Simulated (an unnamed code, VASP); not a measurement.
# Se (Selenium): VASP beside the unnamed code, part 2 of 3

One calculation is typed for both programs; each brings its own data sets. How far apart do they land? The cell is taken from a series of runs on this material, whose earlier steps may have relaxed, scaled, displaced or heated it; both programs get it as it stands.

VASP 6.6.1 and the unnamed code.

So far: The structure; the unnamed code: zone-centre phonons, PBE.

## Step 3: VASP: zone-centre phonons, PBE

Level of this step: PBE; plane waves and PAW (Se) (VASP).

The same cell, functional and mesh now go to VASP, with its own data sets.

Lines of VASP's logs that name or quote its potential files are left out.

INCAR reads:

```
SYSTEM = Se
PREC = Accurate
ENCUT = 500
EDIFF = 1E-08
NELM = 120
ISMEAR = 0
SIGMA = 0.01
LREAL = .FALSE.
ALGO = Normal
GGA = PE
NBANDS = 15
LORBIT = 11
LWAVE = .FALSE.
LCHARG = .FALSE.
ISIF = 2
IBRION = 8
LEPSILON = .TRUE.
LASPH = .TRUE.
GGA_COMPAT = .FALSE.
EFERMI = MIDGAP
KPAR = 2
```

POSCAR reads:

```
Se
1.0
    4.3551700821      0.0000000000      0.0000000000
   -2.1775850410      3.7716879289      0.0000000000
    0.0000000000      0.0000000000      4.9494500000
Se
3
Direct
    0.2323760627      0.0000000000      0.1666666667
    0.0000000000      0.2323760627      0.8333333333
    0.7676239373      0.7676239373      0.5000000000
```

KPOINTS reads:

```
Automatic mesh
0
Gamma
9 9 6
0 0 0
```

Potentials, in the order of the species: Se (PBE family, release 64).

Started as:

```console
> mpirun -np 2 vasp_std
```

Output:

```text
[banner, memory and clock lines left out]
running    2 mpi-ranks, on    1 nodes
 distrk:  each k-point on    1 cores,    2 groups
 distr:  one band on    1 cores,    1 groups

 POSCAR found type information on POSCAR Se
 POSCAR found :  1 types and       3 ions
 LDA part: xc-table for (Slater+PW92), standard interpolation
 POSCAR, INCAR and KPOINTS ok, starting setup
 FFT: planning ... GRIDC
 FFT: planning ... GRID_SOFT
 FFT: planning ... GRID
 WAVECAR not read
 entering main loop
       N       E                     dE             d eps       ncg     rms          rms(c)
DAV:   1     0.817384237881E+02    0.81738E+02   -0.71662E+03  1860   0.968E+02
DAV:   2    -0.521421455647E+01   -0.86953E+02   -0.82730E+02  2487   0.158E+02
DAV:   3    -0.105192213467E+02   -0.53050E+01   -0.52828E+01  2182   0.448E+01
DAV:   4    -0.105593262527E+02   -0.40105E-01   -0.40092E-01  2476   0.466E+00
DAV:   5    -0.105596084999E+02   -0.28225E-03   -0.28224E-03  2294   0.389E-01    0.672E+00
DAV:   6    -0.105040053677E+02    0.55603E-01   -0.34318E-02  2364   0.123E+00    0.415E+00
DAV:   7    -0.104849227901E+02    0.19083E-01   -0.70160E-02  2210   0.173E+00    0.191E-01
DAV:   8    -0.104843492279E+02    0.57356E-03   -0.85084E-03  2140   0.588E-01    0.962E-02
DAV:   9    -0.104844549564E+02   -0.10573E-03   -0.26494E-04  2574   0.111E-01    0.316E-02
DAV:  10    -0.104844932091E+02   -0.38253E-04   -0.49254E-05  2252   0.493E-02    0.689E-03
DAV:  11    -0.104844960531E+02   -0.28440E-05   -0.77685E-06  2539   0.174E-02    0.354E-03
DAV:  12    -0.104844959473E+02    0.10580E-06   -0.16797E-06  2378   0.852E-03    0.163E-03
DAV:  13    -0.104844959191E+02    0.28188E-07   -0.26571E-07  2595   0.304E-03    0.418E-04
DAV:  14    -0.104844959290E+02   -0.98082E-08   -0.24646E-08  2285   0.100E-03
   1 F= -.10484496E+02 E0= -.10484496E+02  d E =0.000000E+00
 Linear response reoptimize wavefunctions to high precision
DAV:   1    -0.104844959422E+02   -0.13233E-07   -0.36607E-10  2001   0.122E-04
DAV:   2    -0.104844959422E+02   -0.48772E-10   -0.29341E-11  1378   0.408E-05
 Linear response G [H, r] |phi>, progress :
  Direction:   1
       N       E                     dE             d eps       ncg     rms
RMM:   1    -0.833522454563E+02   -0.83352E+02    0.14352E+02  4754   0.747E+01
RMM:   2    -0.767047925256E+02    0.66475E+01   -0.11476E+01  3132   0.205E+01
RMM:   3    -0.768379735363E+02   -0.13318E+00   -0.20272E-01  3222   0.229E+00
RMM:   4    -0.768389142185E+02   -0.94068E-03   -0.55524E-03  3334   0.375E-01
RMM:   5    -0.768389530993E+02   -0.38881E-04   -0.16051E-04  3329   0.563E-02
RMM:   6    -0.768389500336E+02    0.30657E-05    0.25254E-05  3381   0.105E-02
RMM:   7    -0.768389530181E+02   -0.29845E-05    0.16681E-06  3346   0.182E-03
RMM:   8    -0.768389530672E+02   -0.49057E-07    0.31389E-06  3069   0.393E-04
RMM:   9    -0.768389533073E+02   -0.24018E-06    0.12580E-05  2422   0.125E-04
RMM:  10    -0.768389534487E+02   -0.14132E-06    0.58034E-07  1956   0.872E-05
RMM:  11    -0.768389534452E+02    0.34616E-08   -0.54643E-06  1786   0.847E-05
RMM:  12    -0.768389534443E+02    0.88308E-09   -0.37804E-06  1534   0.848E-05
RMM:  13    -0.768389534475E+02   -0.32181E-08   -0.46796E-06  1335   0.848E-05
 Linear response G [H, r] |phi>, progress :
  Direction:   2
       N       E                     dE             d eps       ncg     rms
RMM:   1    -0.787339283826E+02   -0.78734E+02    0.16431E+02  4718   0.740E+01
RMM:   2    -0.726791589066E+02    0.60548E+01   -0.10596E+01  3159   0.198E+01
RMM:   3    -0.728160830711E+02   -0.13692E+00   -0.17879E-01  3249   0.222E+00
RMM:   4    -0.728177002608E+02   -0.16172E-02   -0.52987E-03  3330   0.367E-01
RMM:   5    -0.728177400491E+02   -0.39788E-04   -0.18506E-04  3344   0.563E-02
RMM:   6    -0.728177378453E+02    0.22039E-05   -0.11540E-05  3370   0.107E-02
RMM:   7    -0.728177375677E+02    0.27761E-06   -0.25107E-06  3333   0.188E-03
RMM:   8    -0.728177373991E+02    0.16851E-06   -0.10603E-06  3082   0.420E-04
RMM:   9    -0.728177373433E+02    0.55889E-07    0.68461E-07  2402   0.135E-04
RMM:  10    -0.728177373710E+02   -0.27756E-07    0.19684E-06  1968   0.971E-05
RMM:  11    -0.728177373602E+02    0.10798E-07    0.46823E-07  1749   0.945E-05
RMM:  12    -0.728177373626E+02   -0.24209E-08    0.42372E-07  1525   0.944E-05
RMM:  13    -0.728177373577E+02    0.48859E-08    0.26411E-06  1331   0.944E-05
 Linear response G [H, r] |phi>, progress :
  Direction:   3
       N       E                     dE             d eps       ncg     rms
RMM:   1    -0.989927726336E+02   -0.98993E+02   -0.75109E+01  4819   0.718E+01
RMM:   2    -0.745110690685E+02    0.24482E+02   -0.15259E+01  3141   0.216E+01
RMM:   3    -0.744496155201E+02    0.61454E-01   -0.27391E-01  3175   0.248E+00
RMM:   4    -0.744480405963E+02    0.15749E-02   -0.61938E-03  3314   0.404E-01
RMM:   5    -0.744480679965E+02   -0.27400E-04   -0.21370E-04  3322   0.606E-02
[...]
RMM:   6    -0.212238967195E+01   -0.29596E-08   -0.97143E-08  2973   0.491E-04
 change of polarisation eV/A/(eV/A) component  2 :    -0.782     4.245    -1.348
 dielectric tensor                  component  2 :    -1.740    10.448    -3.000
 Linear response to external field (no local field effect), progress :
  Direction:   3
[...]
RMM:   5    -0.226544008297E+01   -0.58345E-01   -0.14650E-02 12469   0.634E-01    0.160E-01
RMM:   6    -0.228693132565E+01   -0.21491E-01   -0.71460E-04 12604   0.176E-01    0.352E-02
RMM:   7    -0.228836301774E+01   -0.14317E-02   -0.41366E-05 13038   0.398E-02    0.138E-02
RMM:   8    -0.228973947762E+01   -0.13765E-02   -0.31663E-05 12216   0.226E-02    0.214E-03
RMM:   9    -0.228991394552E+01   -0.17447E-03    0.31814E-06 13509   0.401E-03    0.113E-03
RMM:  10    -0.228997187464E+01   -0.57929E-04    0.13245E-06 12950   0.180E-03    0.269E-04
RMM:  11    -0.228997144532E+01    0.42932E-06    0.67528E-07 13462   0.504E-04    0.621E-05
RMM:  12    -0.228997510047E+01   -0.36551E-05   -0.54288E-08 11167   0.120E-04    0.277E-05
RMM:  13    -0.228997486422E+01    0.23625E-06    0.41200E-07  8794   0.700E-05    0.494E-06
 change of polarisation eV/A/(eV/A) component  2 :    -0.000     4.282     0.000
 dielectric tensor                  component  2 :    -0.000    10.531     0.000
 Linear response to external field, progress :
  Direction:   3
       N       E                     dE             d eps       ncg     rms          rms(c)
RMM:   1    -0.323687488654E+01   -0.32369E+01   -0.21167E+01  5771   0.593E+00
RMM:   2    -0.345666375363E+01   -0.21979E+00   -0.80329E-02  4515   0.129E+00    0.307E+00
RMM:   3    -0.331590791339E+01    0.14076E+00   -0.12972E-01  4553   0.183E+00    0.156E+00
RMM:   4    -0.341588160959E+01   -0.99974E-01   -0.99883E-02  4523   0.169E+00    0.266E-01
RMM:   5    -0.345541692263E+01   -0.39535E-01   -0.32167E-03  4551   0.372E-01    0.470E-02
RMM:   6    -0.345697711145E+01   -0.15602E-02   -0.42991E-05  4600   0.433E-02    0.318E-02
RMM:   7    -0.345999736660E+01   -0.30203E-02   -0.45037E-05  4526   0.475E-02    0.330E-03
RMM:   8    -0.346015233887E+01   -0.15497E-03   -0.61530E-07  4798   0.484E-03    0.183E-03
RMM:   9    -0.346022642703E+01   -0.74088E-04   -0.65247E-07  4540   0.346E-03    0.271E-04
RMM:  10    -0.346022149245E+01    0.49346E-05    0.47847E-07  4854   0.512E-04    0.113E-04
RMM:  11    -0.346022250582E+01   -0.10134E-05    0.93904E-07  4128   0.274E-04    0.226E-05
RMM:  12    -0.346022140318E+01    0.11026E-05    0.23008E-07  3232   0.611E-05    0.129E-05
RMM:  13    -0.346022071423E+01    0.68895E-06   -0.21179E-08  1843   0.420E-05    0.322E-06
 change of polarisation eV/A/(eV/A) component  3 :    -0.030    -0.507     6.444
 dielectric tensor                  component  3 :    -0.067    -1.129    15.342
 Linear response DOF=           3
 Linear response progress:
  Degree of freedom:   1/  3
       N       E                     dE             d eps       ncg     rms          rms(c)
RMM:   1    -0.831760256074E-01   -0.83176E-01    0.41001E-02  9456   0.154E+00
RMM:   2    -0.803036970344E-01    0.28723E-02   -0.26815E-03  6621   0.312E-01    0.116E-01
RMM:   3    -0.802100257313E-01    0.93671E-04   -0.57700E-05  7262   0.465E-02    0.693E-02
RMM:   4    -0.801670215923E-01    0.43004E-04   -0.45259E-05  7310   0.427E-02    0.121E-02
RMM:   5    -0.801611027797E-01    0.59188E-05    0.14204E-07  7456   0.573E-03    0.344E-03
RMM:   6    -0.801558378417E-01    0.52649E-05   -0.42556E-07  7433   0.282E-03    0.445E-04
RMM:   7    -0.801557579326E-01    0.79909E-07   -0.51980E-08  7517   0.573E-04    0.189E-04
RMM:   8    -0.801557440870E-01    0.13846E-07   -0.34236E-08  7516   0.236E-04    0.393E-05
RMM:   9    -0.801557880932E-01   -0.44006E-07   -0.56604E-10  7568   0.675E-05    0.198E-05
RMM:  10    -0.801558145480E-01   -0.26455E-07    0.63506E-09  7292   0.317E-05    0.427E-06
RMM:  11    -0.801558145842E-01   -0.36171E-10    0.37190E-09  7649   0.113E-05    0.108E-06
 first order change of Fermi-energy  -0.57670E+00
 force on displaced ion       1 direction 1 :  -6.926   0.000   0.000
 Born effective charge ion    1 direction 1 :   1.048   0.000   0.000
 Linear response progress:
  Degree of freedom:   2/  3
       N       E                     dE             d eps       ncg     rms          rms(c)
RMM:   1    -0.858047797185E-01   -0.85805E-01    0.35728E-02 16546   0.152E+00
RMM:   2    -0.833735005654E-01    0.24313E-02   -0.27558E-03 11636   0.306E-01    0.889E-02
RMM:   3    -0.832036803559E-01    0.16982E-03   -0.10227E-04 12732   0.532E-02    0.506E-02
RMM:   4    -0.831775121747E-01    0.26168E-04   -0.66828E-05 12932   0.446E-02    0.878E-03
RMM:   5    -0.832145721606E-01   -0.37060E-04   -0.11584E-06 13009   0.724E-03    0.322E-03
RMM:   6    -0.832378855311E-01   -0.23313E-04   -0.60534E-07 12929   0.365E-03    0.788E-04
RMM:   7    -0.832381074565E-01   -0.22193E-06    0.38409E-08 13112   0.873E-04    0.319E-04
RMM:   8    -0.832375220270E-01    0.58543E-06    0.42819E-08 12764   0.521E-04    0.820E-05
RMM:   9    -0.832373607984E-01    0.16123E-06    0.28571E-08 12494   0.155E-04    0.174E-05
RMM:  10    -0.832373294440E-01    0.31354E-07    0.18887E-08 13347   0.505E-05    0.841E-06
RMM:  11    -0.832373724956E-01   -0.43052E-07    0.10870E-08 13501   0.134E-05    0.235E-06
RMM:  12    -0.832373815911E-01   -0.90955E-08    0.51930E-09 12604   0.596E-06    0.824E-07
 first order change of Fermi-energy   0.17882E+00
 force on displaced ion       1 direction 2 :   0.004  -3.374   1.582
 Born effective charge ion    1 direction 2 :   0.000  -1.049  -0.958
 Linear response progress:
  Degree of freedom:   3/  3
       N       E                     dE             d eps       ncg     rms          rms(c)
RMM:   1    -0.914956846504E-01   -0.91496E-01    0.41528E-02 17271   0.159E+00
RMM:   2    -0.866522087231E-01    0.48435E-02   -0.38218E-03 11544   0.367E-01    0.138E-01
RMM:   3    -0.865560505735E-01    0.96158E-04   -0.21405E-04 12753   0.692E-02    0.762E-02
RMM:   4    -0.865689416221E-01   -0.12891E-04   -0.15286E-05 12872   0.276E-02    0.339E-02
RMM:   5    -0.865941311376E-01   -0.25190E-04   -0.51601E-06 12762   0.182E-02    0.470E-03
RMM:   6    -0.865794736311E-01    0.14658E-04   -0.20580E-06 12917   0.493E-03    0.986E-04
RMM:   7    -0.865809863416E-01   -0.15127E-05   -0.28180E-07 13170   0.113E-03    0.362E-04
RMM:   8    -0.865829566220E-01   -0.19703E-05    0.66412E-08 12763   0.629E-04    0.110E-04
RMM:   9    -0.865829476885E-01    0.89335E-08    0.33939E-09 12678   0.192E-04    0.266E-05
 first order change of Fermi-energy   0.55264E-04
 force on displaced ion       1 direction 3 :  -0.006   1.582  -8.256
 Born effective charge ion    1 direction 3 :  -0.000  -0.539  -0.003
 Born effective charges drift removed
 Linear response finished
```

(Continued in part 3 of 3.)

[Lines on the potential files, build, host, timing and source positions are cut from VASP's logs without a mark.]

[Logs are printed without paths, hosts, clocks, repeated set-up lines and the standing remarks that a program may print on its own settings, such as how far it seeks lower states.]

[Hosts, paths, dates, database ids (printed as entryN), source tags and the programs' standing remarks are cut or masked in the printed files.]

[VASP runs that did not converge can be left out without a line of their own.]
